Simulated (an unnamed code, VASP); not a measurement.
# Cross-check of Ga35N36 (V_Ga) between VASP and the unnamed code, part 2 of 2

Wanted: the spread between two codes on one cell, functional and k mesh. Of the first pair: The structure shown is the start of the unnamed-code relaxation below; VASP solves that cell, so the two are compared at the walk's first step.

VASP 6.6.1 and the unnamed code.

So far. Step 3 (VASP: single point, r2SCAN, start cell, pair 1): The run ends at a pressure of 7.33 GPa, with forces up to 3.5 eV/Å.

**4. Differences**

Known differences besides the potentials themselves: VASP keeps PBE cores, the unnamed code makes them for the functional; fixed occupations in the unnamed code, narrow Gaussian smearing in VASP; the cutoff is 500 eV in the unnamed code and 580 eV in VASP (PREC = Accurate, projectors in real space). Total energies have different zeros and are not compared.

Forces on 9 of the 71 atoms, those with the largest forces and the largest differences (eV/Å; atoms numbered as in POSCAR):

```csv
atom,"unnamed code x, y, z","VASP x, y, z"
Ga5,"1.776, 0.201, 2.896","1.820, 0.192, 2.923"
Ga6,"2.522, -0.684, -1.389","2.553, -0.683, -1.419"
Ga7,"2.743, 1.656, -1.375","2.778, 1.682, -1.399"
Ga17,"-0.357, 0.510, 2.999","-0.366, 0.502, 3.043"
Ga18,"-2.382, 1.274, -2.206","-2.433, 1.287, -2.220"
Ga20,"0.463, -1.821, 2.882","0.467, -1.872, 2.914"
Ga29,"-2.755, -1.652, -0.977","-2.783, -1.685, -0.972"
N52,"1.732, 0.137, -0.740","1.694, 0.186, -0.737"
N56,"-0.591, 1.886, -1.147","-0.587, 1.829, -1.131"
```

The forces differ by 19 meV/Å r.m.s., which is 1.9 % of the r.m.s. force of 1.010 eV/Å (both taken over all components). The cell carries a charge of -3 e against a uniform background, so its pressure also hangs on how the neutralising background is counted, and in a defect's cell a gap may be the spacing between its levels.

**5. The unnamed code: relaxation, r2SCAN**

This run makes the geometry at which the two programs are then compared.

The structure compared here is the end of the unnamed-code relaxation.

This is the run of step 2 again, met here at its other cell.

**6. VASP: single point, r2SCAN, relaxed atoms in a fixed cell, pair 2**

The same cell, functional and mesh now go to VASP, with its own data sets.

INCAR reads:

```
SYSTEM = Ga35N36
PREC = Accurate
ENCUT = 580
EDIFF = 1E-06
NELM = 120
ISMEAR = 0
SIGMA = 0.01
LREAL = Auto
ALGO = Normal
METAGGA = R2SCAN
LASPH = .TRUE.
NELECT = 638
NBANDS = 376
LORBIT = 11
LWAVE = .FALSE.
LCHARG = .FALSE.
ISIF = 2
ISYM = 0
GGA_COMPAT = .FALSE.
EFERMI = MIDGAP
LMIXTAU = .TRUE.
NCORE = 2
```

POSCAR reads:

```
Ga35N36
1.0
    9.5498178171     -0.0000000087      0.0000000000
   -4.7749089011      8.2703848355      0.0000000000
    0.0000000000      0.0000000000     10.3676634600
Ga N
35 36
Direct
    0.2237000000      0.1116300000      0.2505900000
    0.1167100000      0.2295500000      0.4978900000
    0.2237100000      0.1120800000      0.7482400000
    0.1116900000      0.2230100000      0.0002000000
    0.2261600000      0.4456800000      0.2550300000
    0.1164500000      0.5535000000      0.4978700000
    0.2282200000      0.4467600000      0.7459400000
    0.1115500000      0.5550000000      0.0001900000
    0.2234400000      0.7770100000      0.2505700000
    0.1115400000      0.8890800000      0.4990200000
    0.2235400000      0.7768400000      0.7482500000
    0.1116000000      0.8890000000      0.9997600000
    0.5552900000      0.1098800000      0.2530100000
    0.4476400000      0.2292200000      0.4978400000
    0.5558700000      0.1104200000      0.7479200000
    0.4457500000      0.2229100000      0.0001700000
    0.5552700000      0.4453000000      0.2549600000
    0.5538200000      0.4465700000      0.7457900000
    0.4450200000      0.5556200000      0.9957200000
    0.5549000000      0.7744100000      0.2550300000
    0.4472000000      0.8841400000      0.4978600000
    0.5536700000      0.7721900000      0.7459300000
    0.4456300000      0.8890900000      0.0001700000
    0.8904800000      0.1100200000      0.2530700000
    0.7785800000      0.2220500000      0.4969300000
    0.8900000000      0.1104200000      0.7478500000
    0.7784000000      0.2223000000      0.0004700000
    0.8905600000      0.4452200000      0.2530400000
    0.7713000000      0.5530200000      0.4978000000
    0.8899600000      0.4445100000      0.7478700000
    0.7776900000      0.5548700000      0.0001300000
    0.8888900000      0.7768800000      0.2505200000
    0.7712900000      0.8840500000      0.4978700000
    0.8883400000      0.7766700000      0.7482700000
    0.7776500000      0.8890800000      0.0001800000
    0.2226300000      0.1103600000      0.4383100000
    0.1117700000      0.2206700000      0.1870300000
    0.2227400000      0.1110200000      0.9374400000
    0.1116100000      0.2214600000      0.6884600000
    0.2076800000      0.4371900000      0.4329800000
    0.1117000000      0.5560800000      0.1869700000
    0.2196600000      0.4431000000      0.9389300000
    0.1115100000      0.5553100000      0.6883800000
    0.2221900000      0.7784800000      0.4383300000
    0.1119500000      0.8885500000      0.1879000000
    0.2226000000      0.7779900000      0.9374300000
    0.1118000000      0.8885600000      0.6884100000
    0.5541400000      0.1098700000      0.4400900000
    0.4446500000      0.2205400000      0.1869500000
    0.5565300000      0.1113900000      0.9374400000
    0.4452100000      0.2212800000      0.6883200000
    0.5633200000      0.4371900000      0.4331600000
    0.4455000000      0.5550600000      0.1841800000
    0.5576300000      0.4429300000      0.9388000000
    0.4452900000      0.5550600000      0.7045500000
    0.5636400000      0.7930900000      0.4329500000
    0.4443200000      0.8887000000      0.1869700000
    0.5575400000      0.7809700000      0.9389100000
    0.4450300000      0.8888400000      0.6884000000
    0.8907500000      0.1099900000      0.4400600000
    0.7787300000      0.2217600000      0.1889400000
    0.8893500000      0.1113800000      0.9374000000
    0.7785600000      0.2217500000      0.6875400000
    0.8906500000      0.4465100000      0.4401000000
    0.7799700000      0.5558800000      0.1869200000
    0.8892500000      0.4441400000      0.9374100000
    0.7791000000      0.5552000000      0.6883100000
    0.8902800000      0.7780300000      0.4382500000
    0.7797500000      0.8887400000      0.1870000000
    0.8895500000      0.7778700000      0.9374800000
    0.7789400000      0.8887500000      0.6884500000
```

KPOINTS reads:

```
Points of the shifted mesh
1
Reciprocal
 0.2500000000  0.2500000000  0.2500000000 1
```

PAW data sets: Ga_d and N (PBE family, release 64).

Command:

```bash
$ mpirun -np 8 vasp_std
```

Numbers of over 12 decimals in the logs are rounded to 6 here.

What it wrote:

```text
[banner, memory and clock lines left out]
running    8 mpi-ranks, on    1 nodes
[...]
[... a notice as in an earlier step ...]

 LDA part: xc-table for (None), standard interpolation
 POSCAR, INCAR and KPOINTS ok, starting setup
[...]
entering main loop
       N       E                     dE             d eps       ncg     rms          rms(c)
DAV:   1     0.129431581580E+05    0.12943E+05   -0.24013E+05   752   0.346E+03
DAV:   2     0.260340413156E+04   -0.10340E+05   -0.98395E+04   752   0.100E+03
DAV:   3    -0.406715511363E+03   -0.30101E+04   -0.28233E+04   872   0.351E+02
DAV:   4    -0.868975238597E+03   -0.46226E+03   -0.44687E+03   816   0.135E+02
DAV:   5    -0.934637435936E+03   -0.65662E+02   -0.65004E+02  1280   0.493E+01BRMIX: very serious problems
 the old and the new charge density differ
 old charge density:   635.00000 new  638.00000
    0.441E+01
DAV:   6    -0.808420307375E+03    0.12622E+03   -0.24186E+02  1192   0.586E+01    0.138E+01
DAV:   7    -0.758036308120E+03    0.50384E+02   -0.56672E+01   880   0.169E+01    0.103E+01
DAV:   8    -0.795262050412E+03   -0.37226E+02   -0.20065E+01   864   0.334E+01    0.490E+00
DAV:   9    -0.749084299180E+03    0.46178E+02   -0.11880E+01   856   0.135E+01    0.445E+00
[...]
DAV:  64    -0.754430708124E+03    0.51031E-04   -0.70353E-05   816   0.170E-01    0.144E-02
DAV:  65    -0.754430705607E+03    0.25174E-05   -0.85633E-05  1104   0.422E-02    0.963E-03
DAV:  66    -0.754430705281E+03    0.32592E-06   -0.97038E-06   712   0.227E-02
   1 F= -.75443071E+03 E0= -.75443071E+03  d E =0.000000E+00
```

From OUTCAR (step 6):

```text
 POSITION                                       TOTAL-FORCE (eV/Angst)
 -----------------------------------------------------------------------------------
      1.60327      0.92322      2.59803         0.004486      0.001984      0.005959
      0.01848      1.89847      5.16196         0.018384     -0.021615      0.002398
      1.60122      0.92694      7.75750         0.010410     -0.000156     -0.002344
      0.00177      1.84438      0.00207        -0.003750      0.002965      0.000118
      0.03171      3.68595      2.64407         0.003002     -0.013859     -0.017927
     -1.53084      4.57766      5.16175        -0.018203      0.022981      0.003472
      0.04622      3.69488      7.73365        -0.034971     -0.015183      0.006338
     -1.58479      4.59006      0.00197        -0.004538      0.008078     -0.000919
     -1.57634      6.42617      2.59783        -0.000153      0.001613     -0.000116
     -3.18009      7.35303      5.17367         0.007436     -0.004420     -0.012592
     -1.57457      6.42477      7.75760         0.006765     -0.000813      0.007971
     -3.17913      7.35237     10.36518         0.001632     -0.001602      0.003286
      4.77825      0.90875      2.62312         0.002310      0.019399      0.013083
      3.18038      1.89574      5.16144        -0.003808     -0.016672      0.000525
[...]
-----------------------------------------------------------------------------------
    total drift:                                0.026969      0.022868     -0.147500

  FREE ENERGIE OF THE ION-ELECTRON SYSTEM (eV)
  ---------------------------------------------------
  free  energy   TOTEN  =      -754.4307052810 eV

  energy  without entropy=     -754.4307052810  energy(sigma->0) =     -754.43070528

[... 1 part as in an earlier step ...]
```

The run ends at a pressure of 7.40 GPa, with forces up to 0.071 eV/Å.

**7. Side by side**

The two programs side by side:

```csv
quantity,unnamed code,VASP,difference
gap on the k mesh (eV),2.848,2.831,+0.018
```

A gap on the mesh is an upper bound, since the band edges may lie between its points. The cell carries a charge of -3 e against a uniform background, so its pressure also hangs on how the neutralising background is counted, and in a defect's cell a gap may be the spacing between its levels.

**8. Outcome**

- r.m.s. force difference (single point, r2SCAN, start cell, pair 1): 1.9 % of the r.m.s. force
- difference in gap on the k mesh (single point, r2SCAN, relaxed atoms in a fixed cell, pair 2): 0.018 eV

**Reading.** The r.m.s. force difference is 1.9 % of the r.m.s. force (single point, r2SCAN, start cell, pair 1), within the 3 % picked in this series as the mark of a large difference. How closely two codes agree says nothing of how well the functional describes the real material.

[Lines on the potential files, build, host, timing and source positions are cut from VASP's logs without a mark.]

[Logs are printed without paths, hosts, clocks, repeated set-up lines and the standing remarks that a program may print on its own settings, such as how far it seeks lower states.]

[Hosts, paths, dates, database ids (printed as entryN), source tags and the programs' standing remarks are cut or masked in the printed files.]

[VASP runs that did not converge can be left out without a line of their own.]
